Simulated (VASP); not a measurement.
ZnWO4, 12 atoms in the cell. It takes space group P2/c (No. 13, monoclinic). Conventional cell: a = 4.669 Å, b = 5.717 Å, c = 4.927 Å, α = 90.00°, β = 90.59°, γ = 90.00°. Around Zn (site symmetry 2) lie 6 O at 2.04 to 2.19 Å. W (site symmetry 2) is surrounded by 4 O at 1.81 to 1.92 Å. Around O (site symmetry 1) lie 2 W at 1.92 to 2.12 Å and 1 Zn at 2.04 Å. O (site symmetry 1) has 1 W at 1.81 Å and 1 Zn at 2.06 Å as nearest neighbours. 

| Property | Result |
| --- | --- |
| Program | VASP 6.6.1 |
| Task | relaxation of cell and atoms |
| Functional | PBEsol |
| Potentials or basis | VASP PAW PBE potentials, release 64 (Zn, W_sv, O) |
| Cutoff | 600 eV |
| k mesh | 6 × 6 × 6 |
| Occupations | gaussian, width 0.03 eV |
| Spin | no spin polarisation |
| Further INCAR settings | ALGO = Normal; EDIFF = 1e-07; IBRION = 2; EDIFFG = -0.005; NSW = 90; ISIF = 3 |

Potentials or basis: VASP PAW PBE potentials, release 64 (Zn, W_sv, O).

Command:

```bash
$ cat potpaw_PBE.64/Zn/POTCAR potpaw_PBE.64/W_sv/POTCAR potpaw_PBE.64/O/POTCAR > POTCAR
$ mpirun -np 4 vasp_std > vasp.out
```

Hardware: 4 MPI ranks on AMD EPYC 9R45 96-Core Processor (Zen 5), with other jobs on the host.

Q: Estimate the wall time of this run.

A: Wall time 7.7 min on 4 MPI ranks on AMD EPYC 9R45 96-Core Processor (Zen 5), with other jobs on the host, peak memory 0.7 GiB a rank. Counts: scf iterations 53, k points 80, ion steps 7.
